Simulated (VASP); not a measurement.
# Ba8Zn3Bi8 (a cell with a defect) in VASP: notebook, part 2 of 2

VASP 6.6.1. Earlier steps stand in the parts before.

### Step 3. Single point, PBE

Input file INCAR:

```
PREC = Accurate
ENCUT = 520
EDIFF = 1E-7
ISMEAR = 0
SIGMA = 0.1
LREAL = Auto
LASPH = T
NELM = 60
ALGO = Normal
ISIF = 2
LWAVE = F
LCHARG = F
GGA = PE
NBANDS = 133
```

Input file KPOINTS:

```
Automatic mesh
0
Gamma
  2 2 2
```

Input file POSCAR:

```
Ba8Zn3Bi8
1.0
    0.0000000000      0.0000000000     14.1645600000
    7.1557110000     -3.6365500000      3.5411400000
    7.1557110000      3.6365500000     -3.5411400000
Ba Bi Zn
8 8 3
Direct
    0.1408034081      0.0744521038      0.6463070213
    0.3536316580      0.9417332028      0.3373433278
    0.1112275190      0.6514861194      0.0808345403
    0.3975147234      0.3436443607      0.9133524632
    0.6557148093      0.0605049907      0.6627714245
    0.8568383170      0.9268519922      0.3524284315
    0.6015051452      0.6553712830      0.0917750173
    0.8856159286      0.3503926983      0.9143277466
    0.1475103952      0.8244511666      0.3953782816
    0.3589693957      0.1744788388      0.5989674337
    0.1032150746      0.4042323664      0.8204977828
    0.3844677553      0.6021768609      0.1435919383
    0.6425461621      0.8344131660      0.3992526430
    0.8593940860      0.1683637136      0.6067025237
    0.6148416922      0.4007708450      0.8548737723
    0.8935904813      0.5954666006      0.1793782751
    0.1264665650      0.5006471406      0.4976783927
    0.4328903966      0.5019776965      0.4992316872
    0.8699943784      0.5001918036      0.5023553927
```

Potentials or basis: VASP PAW PBE potentials, release 64 (Ba_sv, Bi_d, Zn).

Run with:

```
$ cat potpaw_PBE.64/Ba_sv/POTCAR potpaw_PBE.64/Bi_d/POTCAR potpaw_PBE.64/Zn/POTCAR > POTCAR
$ mpirun -np 1 vasp_std > vasp.out
```

OUTCAR:

```text
PREC = Accurate
   ENCUT = 520
   EDIFF = 1E-7
   ISMEAR = 0
   LREAL = Auto
   LASPH = T
   NELM = 60
   ISIF = 2
   GGA = PE

 ion  position               nearest neighbor table
   1  0.141  0.074  0.646-  19 3.42  17 3.42  12 3.53  14 3.57   9 3.59  16 3.61  11 3.65  10 3.67
                             3 4.66   7 4.68   6 4.75
   2  0.354  0.942  0.337-  18 3.12  10 3.54  13 3.56  11 3.58   9 3.62  15 3.85  12 3.85   4 4.65

   3  0.111  0.651  0.081-  17 3.33  12 3.50   9 3.53  14 3.62  10 3.63  11 3.63  16 3.69  18 3.80
                             5 4.63   1 4.66
[... 1311 lines left out ...]
  Total        8.7526568      6.5744441      4.7249801     -0.3467277      0.1477951     -0.0658414
  in kB       19.0228263     14.2887481     10.2691649     -0.7535701      0.3212145     -0.1430981
  external PRESSURE =      14.5269131 kB  Pullay stress =       0.0000000 kB

 VOLUME and BASIS-vectors are now :
 -----------------------------------------------------------------------------
  energy-cutoff  :      520.00
  volume of cell :      737.18
      direct lattice vectors                 reciprocal lattice vectors
     0.000000000  0.000000000 14.164560000     0.000000000  0.068746477  0.070598734
     7.155711000 -3.636550000  3.541140000     0.069874258 -0.137492953  0.000000000
     7.155711000  3.636550000 -3.541140000     0.069874258  0.137492953  0.000000000

 POSITION                                       TOTAL-FORCE (eV/Angst)
 -----------------------------------------------------------------------------------
      5.15754      2.07958     -0.03060        -0.024886      0.046555      0.043993
      9.15270     -2.19789      7.14927        -0.060756      0.069905      0.147019
      5.24028     -2.07520      3.59625        -0.052303     -0.046480      0.031557
      8.99471      2.07177      3.61321         0.082211      0.046180      0.020267
      5.17556      2.19017      7.15520         0.075895     -0.069527      0.136246
      9.15416     -2.08892     14.17085         0.011227     -0.053250      0.039045
[... 11 lines left out ...]
      7.16437     -0.00999      6.14143         0.013104     -0.006992     -1.105370
      7.17394      0.00787     12.31543        -0.003934     -0.001972      0.022297
 -----------------------------------------------------------------------------------
    total drift:                                0.023994      0.003269      0.001800

  FREE ENERGIE OF THE ION-ELECTRON SYSTEM (eV)
  ---------------------------------------------------
  free  energy   TOTEN  =       -63.2281622659 eV

  energy  without entropy=      -63.1995530419  energy(sigma->0) =      -63.21385765
```

OSZICAR:

```text
N       E                     dE             d eps       ncg     rms          rms(c)
DAV:   1     0.281649653953E+04    0.28165E+04   -0.10850E+05  2136   0.185E+03
DAV:   2     0.382714924013E+03   -0.24338E+04   -0.23879E+04  2272   0.502E+02
DAV:   3    -0.315195190269E+02   -0.41423E+03   -0.40383E+03  2448   0.225E+02
DAV:   4    -0.621807937055E+02   -0.30661E+02   -0.30148E+02  2528   0.578E+01
DAV:   5    -0.643991226328E+02   -0.22183E+01   -0.22131E+01  3368   0.132E+01    0.105E+01
DAV:   6    -0.632988291407E+02    0.11003E+01   -0.58248E+00  3200   0.118E+01    0.658E+00
DAV:   7    -0.631948965954E+02    0.10393E+00   -0.12172E+00  2464   0.439E+00    0.275E+00
DAV:   8    -0.632165002568E+02   -0.21604E-01   -0.18040E-01  2712   0.208E+00    0.649E-01
DAV:   9    -0.632244340193E+02   -0.79338E-02   -0.25793E-02  2640   0.655E-01    0.257E-01
DAV:  10    -0.632274451429E+02   -0.30111E-02   -0.72294E-03  2696   0.452E-01    0.895E-02
DAV:  11    -0.632279786963E+02   -0.53355E-03   -0.12131E-03  2880   0.198E-01    0.439E-02
DAV:  12    -0.632281248114E+02   -0.14612E-03   -0.48694E-04  2512   0.646E-02    0.193E-02
DAV:  13    -0.632281591933E+02   -0.34382E-04   -0.73689E-05  2488   0.275E-02    0.694E-03
DAV:  14    -0.632281615541E+02   -0.23608E-05   -0.10266E-05  2936   0.156E-02    0.298E-03
DAV:  15    -0.632281621010E+02   -0.54692E-06   -0.17176E-06  2216   0.692E-03    0.117E-03
DAV:  16    -0.632281622772E+02   -0.17618E-06   -0.31277E-07  1832   0.274E-03    0.514E-04
DAV:  17    -0.632281622659E+02    0.11314E-07   -0.68609E-08  1384   0.991E-04
   1 F= -.63228162E+02 E0= -.63213858E+02  d E =-.286092E-01
```

It took 29 min on 1 thread of AMD EPYC 9R45 (Zen 5), shared host; peak memory 1.3 GiB.

What came out:

```
Free energy            : -63.2282 eV
Pressure               : 1.5 GPa
Largest force          : 1.105 eV/Å
Band gap on the k mesh : none (metal or under the smearing width)
```

Forces on the atoms (eV/Å):
```
Ba  -0.025  0.047  0.044
Ba  -0.061  0.070  0.147
Ba  -0.052 -0.046  0.032
Ba   0.082  0.046  0.020
Ba   0.076 -0.070  0.136
Ba   0.011 -0.053  0.039
Ba  -0.046 -0.006  0.037
Ba   0.014  0.016  0.032
Bi  -0.014  0.038  0.111
Bi   0.023 -0.033  0.133
Bi  -0.003  0.032  0.034
Bi   0.078  0.049  0.078
Bi   0.025 -0.003  0.063
Bi  -0.016 -0.002  0.076
Bi  -0.085 -0.050  0.061
Bi  -0.016 -0.029  0.035
Zn  -0.001  0.003  0.004
Zn   0.013 -0.007 -1.105
Zn  -0.004 -0.002  0.022
```

Caveat: the k mesh is coarse (spacing up to 0.48 Å⁻¹), so the values aren't converged; spin-orbit coupling is left out, which moves the levels of the heavy elements.

### Step 4. Single point, PBE

Input file INCAR:

```
SYSTEM = Ba8Zn3Bi8
ALGO = Normal
EDIFF = 1E-7
ENCUT = 520
GGA = PE
ISIF = 2
ISMEAR = 0
LASPH = .True.
LCHARG = .False.
LREAL = Auto
LWAVE = .False.
NBANDS = 133
NELM = 60
PREC = Accurate
SIGMA = 0.1
```

Input file KPOINTS:

```
k-points
0
Gamma
  2 2 2
  0 0 0
```

Input file POSCAR:

```
Ba8Zn3Bi8
1.0
    0.0000000000      0.0000000000     14.1645600000
    7.1557110000     -3.6365500000      3.5411400000
    7.1557110000      3.6365500000     -3.5411400000
Ba Bi Zn
8 8 3
Direct
    0.1403722521      0.0763010261      0.6441326247
    0.3439295063      0.9551144712      0.3321281243
    0.1129866184      0.6514887226      0.0843916113
    0.3983143247      0.3436138191      0.9077669312
    0.6559521691      0.0462760057      0.6675645896
    0.8595112741      0.9250840142      0.3555733516
    0.6015664014      0.6577755083      0.0919293079
    0.8868972737      0.3498958128      0.9153119352
    0.1417158764      0.8321686248      0.3922667947
    0.3579114892      0.1675594627      0.6018350811
    0.1039180011      0.4066981739      0.8188168028
    0.3805393648      0.6037996395      0.1318086040
    0.6419699244      0.8338262538      0.3978602970
    0.8581683780      0.1692180655      0.6074375317
    0.6193475504      0.3975781497      0.8679005707
    0.8959623572      0.5946900535      0.1808805362
    0.1285304514      0.5013345734      0.4973277538
    0.4999423297      0.5006949286      0.4998551216
    0.8713485007      0.5000491212      0.5023746770
```

Potentials or basis: VASP PAW PBE potentials, release 64 (Ba_sv, Bi_d, Zn).

Run with:

```
$ cat potpaw_PBE.64/Ba_sv/POTCAR potpaw_PBE.64/Bi_d/POTCAR potpaw_PBE.64/Zn/POTCAR > POTCAR
$ mpirun -np 1 vasp_std > vasp.out
```

OUTCAR:

```text
SYSTEM = Ba8Zn3Bi8
   EDIFF = 1E-7
   ENCUT = 520
   GGA = PE
   ISIF = 2
   ISMEAR = 0
   LASPH = .True.
   LREAL = Auto
   NELM = 60
   PREC = Accurate

 ion  position               nearest neighbor table
   1  0.140  0.076  0.644-  19 3.40  17 3.43  12 3.49   9 3.55  16 3.59  14 3.59  10 3.60  11 3.66
                             3 4.67   7 4.69   6 4.73
   2  0.344  0.955  0.332-  18 3.05  10 3.46  11 3.54   9 3.60  13 3.65  15 3.98  12 3.99   8 4.66
                             3 4.70   4 4.70
   3  0.113  0.651  0.084-  17 3.30  12 3.47   9 3.53  14 3.63  10 3.65  11 3.65  16 3.67   5 4.66
                             1 4.67   2 4.70
   4  0.398  0.344  0.908-  17 3.29  12 3.47  15 3.48  10 3.48  13 3.64   9 3.66  11 3.68   6 4.69
                             2 4.70
   5  0.656  0.046  0.668-  18 3.05  13 3.46  16 3.54  14 3.60  10 3.65  12 3.98  15 3.99   3 4.66
                             8 4.70   7 4.70
   6  0.860  0.925  0.356-  17 3.40  19 3.43  15 3.49  14 3.55  11 3.59   9 3.59  13 3.60  16 3.66
                             8 4.67   4 4.69   1 4.73
   7  0.602  0.658  0.092-  19 3.29  15 3.47  12 3.48  13 3.48  10 3.64  14 3.66  16 3.68   1 4.69
                             5 4.70
   8  0.887  0.350  0.915-  19 3.30  15 3.47  14 3.53   9 3.63  13 3.65  16 3.65  11 3.67   2 4.66
                             6 4.67   5 4.70
   9  0.142  0.832  0.392-  17 2.85   3 3.53   1 3.55   6 3.59   2 3.60   8 3.63   4 3.66
  10  0.358  0.168  0.602-  17 2.85   2 3.46   4 3.48   1 3.60   7 3.64   5 3.65   3 3.65
  11  0.104  0.407  0.819-  19 2.86  17 2.87   2 3.54   6 3.59   3 3.65   1 3.66   8 3.67   4 3.68

  12  0.381  0.604  0.132-  18 2.56   4 3.47   3 3.47   7 3.48   1 3.49   5 3.98   2 3.99
  13  0.642  0.834  0.398-  19 2.85   5 3.46   7 3.48   6 3.60   4 3.64   2 3.65   8 3.65
  14  0.858  0.169  0.607-  19 2.85   8 3.53   6 3.55   1 3.59   5 3.60   3 3.63   7 3.66
  15  0.619  0.398  0.868-  18 2.56   7 3.47   8 3.47   4 3.48   6 3.49   2 3.98   5 3.99
  16  0.896  0.595  0.181-  17 2.86  19 2.87   5 3.54   1 3.59   8 3.65   6 3.66   3 3.67   7 3.68

  17  0.129  0.501  0.497-  10 2.85   9 2.85  16 2.86  11 2.87   4 3.29   3 3.30   6 3.40   1 3.43

  18  0.500  0.501  0.500-  15 2.56  12 2.56   2 3.05   5 3.05
  19  0.871  0.500  0.502-  13 2.85  14 2.85  11 2.86  16 2.87   7 3.29   8 3.30   1 3.40   6 3.43

  LATTYP: Found a base centered monoclinic cell.
 ALAT       =    10.1516832894
 B/A-ratio  =     1.4097585191
 C/A-ratio  =     1.0000000000
 COS(beta)  =    -0.0265804583

  Lattice vectors:

 A1 = (  -7.1557110000,  -3.6365500000,   3.5411400000)
 A2 = (   7.1557110000,  -3.6365500000,   3.5411400000)
 A3 = (   0.0000000000,   7.2731000000,   7.0822800000)

Analysis of symmetry for initial positions (statically):
=====================================================================
 Subroutine PRICEL returns:
 Original cell was already a primitive cell.

 Routine SETGRP: Setting up the symmetry group for a
 base centered monoclinic supercell.

 Subroutine GETGRP returns: Found  1 space group operations
 (whereof  1 operations were pure point group operations)
 out of a pool of  4 trial point group operations.

The static configuration has the point symmetry C_1 .

Analysis of symmetry for dynamics (positions and initial velocities):
=====================================================================
 Subroutine PRICEL returns:
 Original cell was already a primitive cell.

[... 106 lines left out ...]
   k-points           NKPTS =      8   k-points in BZ     NKDIM =      8   number of bands    NBANDS=    133
   number of dos      NEDOS =    301   number of ions     NIONS =     19
   total plane-waves  NPLWV = 529200
   dimension x,y,z NGX =   108 NGY =   70 NGZ =   70
   dimension x,y,z NGXF=   216 NGYF=  140 NGZF=  140
   ions per type =               8   8   3
   NGX,Y,Z   is equivalent  to a cutoff of  12.68, 13.26, 13.26 a.u.
   NGXF,Y,Z  is equivalent  to a cutoff of  25.35, 26.53, 26.53 a.u.
 SYSTEM =  Ba8Zn3Bi8
   PREC   = accura    normal or accurate (medium, high low for compatibility)
   ISTART =      0    job   : 0-new  1-cont  2-samecut
   ICHARG =      2    charge: 1-file 2-atom 10-const
   ISPIN  =      1    spin polarized calculation?
   LNONCOLLINEAR =      F non collinear calculations
   LSORBIT =      F    spin-orbit coupling
   LASPH  =      T    aspherical Exc in radial PAW
   ENCUT  =  520.0 eV  38.22 Ry    6.18 a.u.  26.34 16.31 16.31*2*pi/ulx,y,z
   NELM   =     60;   NELMIN=  2; NELMDL= -5     # of ELM steps
   EDIFF  = 0.1E-06   stopping-criterion for ELM
   LREAL  =      T    real-space projection
   EDIFFG = 0.1E-05   stopping-criterion for IOM
   NSW    =      0    number of steps for IOM
   IBRION =     -1    ionic relax: 0-MD 1-quasi-New 2-CG
   NFREE  =      0    steps in history (QN), initial steepest desc. (CG)
   ISIF   =      2    stress and relaxation
   ISYM   =      2    0-nonsym 1-usesym 2-fastsym
   POTIM  = 0.5000    time-step for ionic-motion
   TEBEG  =    0.0;   TEEND  =   0.0 temperature during run
   PSTRESS=    0.0 pullay stress
   NELECT =     236.0000    total number of electrons
   NUPDOWN=      -1.0000    fix difference up-down
   EMIN   =  10.00;   EMAX   =-10.00  energy-range for DOS
   EFERMI =   0.00;   METHOD = LEGACY
   ISMEAR =     0;   SIGMA  =   0.10  broadening in eV -4-tet -1-fermi 0-gaus
   EFERMI_NEDOS =   21; number of points for ismear=-14 and -15
   IALGO  =     38    algorithm
   IMIX   =      4    mixing-type and parameters
     AMIX     =   0.40;   BMIX     =  1.00
     AMIX_MAG =   1.60;   BMIX_MAG =  1.00
  volume/ion in A,a.u.               =      38.80       261.83
  Fermi-wavevector in a.u.,A,eV,Ry     =   1.119920  2.116342 17.064711  1.254221
  Thomas-Fermi vector in A             =   2.256563
   LORBIT       =      0    0 simple, 1 ext, 2 COOP (PROOUT), +10 PAW based schemes
   GGA     = PE    functional components
   LHFCALC =     F    Hartree Fock is set to
   AEXX    =    0.0000 exact exchange contribution
   IVDW    =     0    specifies the selected vdW correction
   LEPSILON=     F    determine dielectric tensor
   LRPA    =     F    only Hartree local field effects (RPA)
 non-spin polarized calculation
 Gauss-broadening in eV      SIGMA  =   0.10
  energy-cutoff  :      520.00
  volume of cell :      737.18
 maximum number of plane-waves:     19880
 NGX is ok and might be reduce to   108
   NGX = 53   NGY = 33   NGZ = 33

 number of electron     235.9999986 magnetization

 Free energy of the ion-electron system (eV)
  ---------------------------------------------------
  ext. energy  EPLUGINS =         0.00000000
  ---------------------------------------------------
  free energy    TOTEN  =       -62.54232971 eV

  energy without entropy =      -62.50862398  energy(sigma->0) =      -62.52547684

 E-fermi :   3.1464     XC(G=0):  -8.7302

 val. band max:        3.1336698846   @ k =   0.5000  -0.0000   0.0000
 cond. band min:       3.2179856031   @ k =   0.0000   0.5000   0.5000
 fundamental gap:      0.0843157184
 Fermi energy:         3.1464164876

 k-point     1 :       0.0000    0.0000    0.0000
  band No.  band energies     occupation
      1     -24.7450      2.00000
      2     -24.7412      2.00000
      3     -24.5060      2.00000
      4     -24.5022      2.00000
      5     -24.4577      2.00000
      6     -24.4523      2.00000
[... 1053 lines left out ...]
    129       5.8081      0.00000
    130       5.9701      0.00000
 [bands above 130 left out]

------------------------ aborting loop because EDIFF is reached ----------------------------------------

  FORCE on cell =-STRESS in cart. coord.  units (eV):
  Direction    XX          YY          ZZ          XY          YZ          ZX
  --------------------------------------------------------------------------------------
  -------------------------------------------------------------------------------------
  Total       11.5907993      9.1168887      5.6490065     -1.2669712      0.2736641     -0.0866818
  in kB       25.1911811     19.8144397     12.2774229     -2.7536065      0.5947754     -0.1883923
  external PRESSURE =      19.0943479 kB  Pullay stress =       0.0000000 kB

 VOLUME and BASIS-vectors are now :
 -----------------------------------------------------------------------------
  energy-cutoff  :      520.00
  volume of cell :      737.18
      direct lattice vectors                 reciprocal lattice vectors
     0.000000000  0.000000000 14.164560000     0.000000000  0.068746477  0.070598734
     7.155711000 -3.636550000  3.541140000     0.069874258 -0.137492953  0.000000000
     7.155711000  3.636550000 -3.541140000     0.069874258  0.137492953  0.000000000

 POSITION                                       TOTAL-FORCE (eV/Angst)
 -----------------------------------------------------------------------------------
      5.15521      2.06495     -0.02246        -0.023374      0.038079     -0.000034
      9.21114     -2.26552      7.07769         0.010353     -0.017468      0.005404
      5.26575     -2.06228      3.60858        -0.016670     -0.024384      0.006638
      8.95452      2.05157      3.64420         0.035352      0.016718      0.017470
      5.10804      2.25935      7.09120        -0.009204      0.016810     -0.004603
      9.16401     -2.07105     14.19132         0.024125     -0.037803      0.000413
[... 11 lines left out ...]
      7.15965     -0.00305      7.08444         0.000220     -0.000652      0.000464
      7.17305      0.00846     12.33403        -0.000680      0.000537     -0.001881
 -----------------------------------------------------------------------------------
    total drift:                               -0.010975      0.004654     -0.004265

  FREE ENERGIE OF THE ION-ELECTRON SYSTEM (eV)
  ---------------------------------------------------
  free  energy   TOTEN  =       -62.5423297080 eV

  energy  without entropy=      -62.5086239805  energy(sigma->0) =      -62.52547684
```

Run time: 29 min. Hardware: 1 thread of AMD EPYC 9R45 (Zen 5), shared host; peak memory 1.3 GiB.

Results:

```yaml
Free_energy: -62.5423 eV
Pressure: 1.9 GPa
Largest_force: 0.045 eV/Å
Band_gap_on_the_k_mesh: none (metal or under the smearing width)
```

Forces on the atoms (eV/Å):
```
Ba  -0.023  0.038  0.000
Ba   0.010 -0.017  0.005
Ba  -0.017 -0.024  0.007
Ba   0.035  0.017  0.017
Ba  -0.009  0.017 -0.005
Ba   0.024 -0.038  0.000
Ba  -0.034 -0.018 -0.016
Ba   0.018  0.024 -0.005
Bi   0.005 -0.003  0.005
Bi  -0.011  0.000  0.005
Bi   0.014  0.013 -0.012
Bi  -0.030 -0.019  0.004
Bi   0.016 -0.003 -0.005
Bi  -0.009  0.005 -0.005
Bi   0.028  0.024 -0.005
Bi  -0.019 -0.013  0.007
Zn   0.002 -0.001  0.003
Zn   0.000 -0.001  0.000
Zn  -0.001  0.001 -0.002
```

Stress tensor (GPa, compression positive):
```
 2.52 -0.28 -0.02
-0.28  1.98  0.06
-0.02  0.06  1.23
```

Levels at points of the mesh, in eV from the Fermi level:
```tsv
k point	band 116	band 117	band 118	band 119	band 120	band 121	band 122	band 123
(0.00, 0.00, 0.00)	-0.23	0.25	0.42	0.46	0.89	1.18	1.49	1.59
(0.50, 0.00, 0.00)	-0.28	-0.20	-0.02	-0.01	1.22	1.33	1.60	1.69
(0.00, 0.50, 0.00)	-0.37	-0.36	-0.19	0.10	1.38	1.44	1.73	1.85
(0.00, 0.00, 0.50)	-0.38	-0.31	-0.20	-0.06	1.43	1.50	1.58	1.73
(0.50, 0.50, 0.00)	-0.36	-0.35	-0.29	-0.09	1.20	1.28	1.47	1.50
(0.50, 0.00, 0.50)	-0.32	-0.28	-0.12	-0.11	1.03	1.14	1.34	1.56
(0.00, 0.50, 0.50)	-0.29	0.07	0.18	0.18	0.67	0.68	1.28	1.48
(0.50, 0.50, 0.50)	-0.39	-0.33	-0.23	-0.18	0.95	1.01	1.27	1.32
```

Caveat: the k mesh is coarse (spacing up to 0.48 Å⁻¹), so the values aren't converged; spin-orbit coupling is left out, which moves the levels of the heavy elements.

### Step 5. The runs side by side

```tsv
cell	gap on the mesh (eV)	pressure (GPa)	largest force (eV/Å)
C2, 38.8 Å³/atom	none	1.2	0.04
P1, 38.8 Å³/atom	none	1.5	1.11
P-1, 38.8 Å³/atom	none	1.9	0.04
```

Alike in all rows: task single point; level PBE; potentials or basis VASP PAW PBE potentials, release 64 (Ba_sv, Bi_d, Zn); no spin polarisation; k mesh 2 × 2 × 2; cutoff (eV) 520; smearing gaussian 0.1 eV; the mesh is coarse, so values aren't converged.

Caveats: all runs use coarse meshes; spin-orbit coupling is left out, which moves the levels of the heavy elements.

Absolute energies hang on the potentials; compare differences alone.
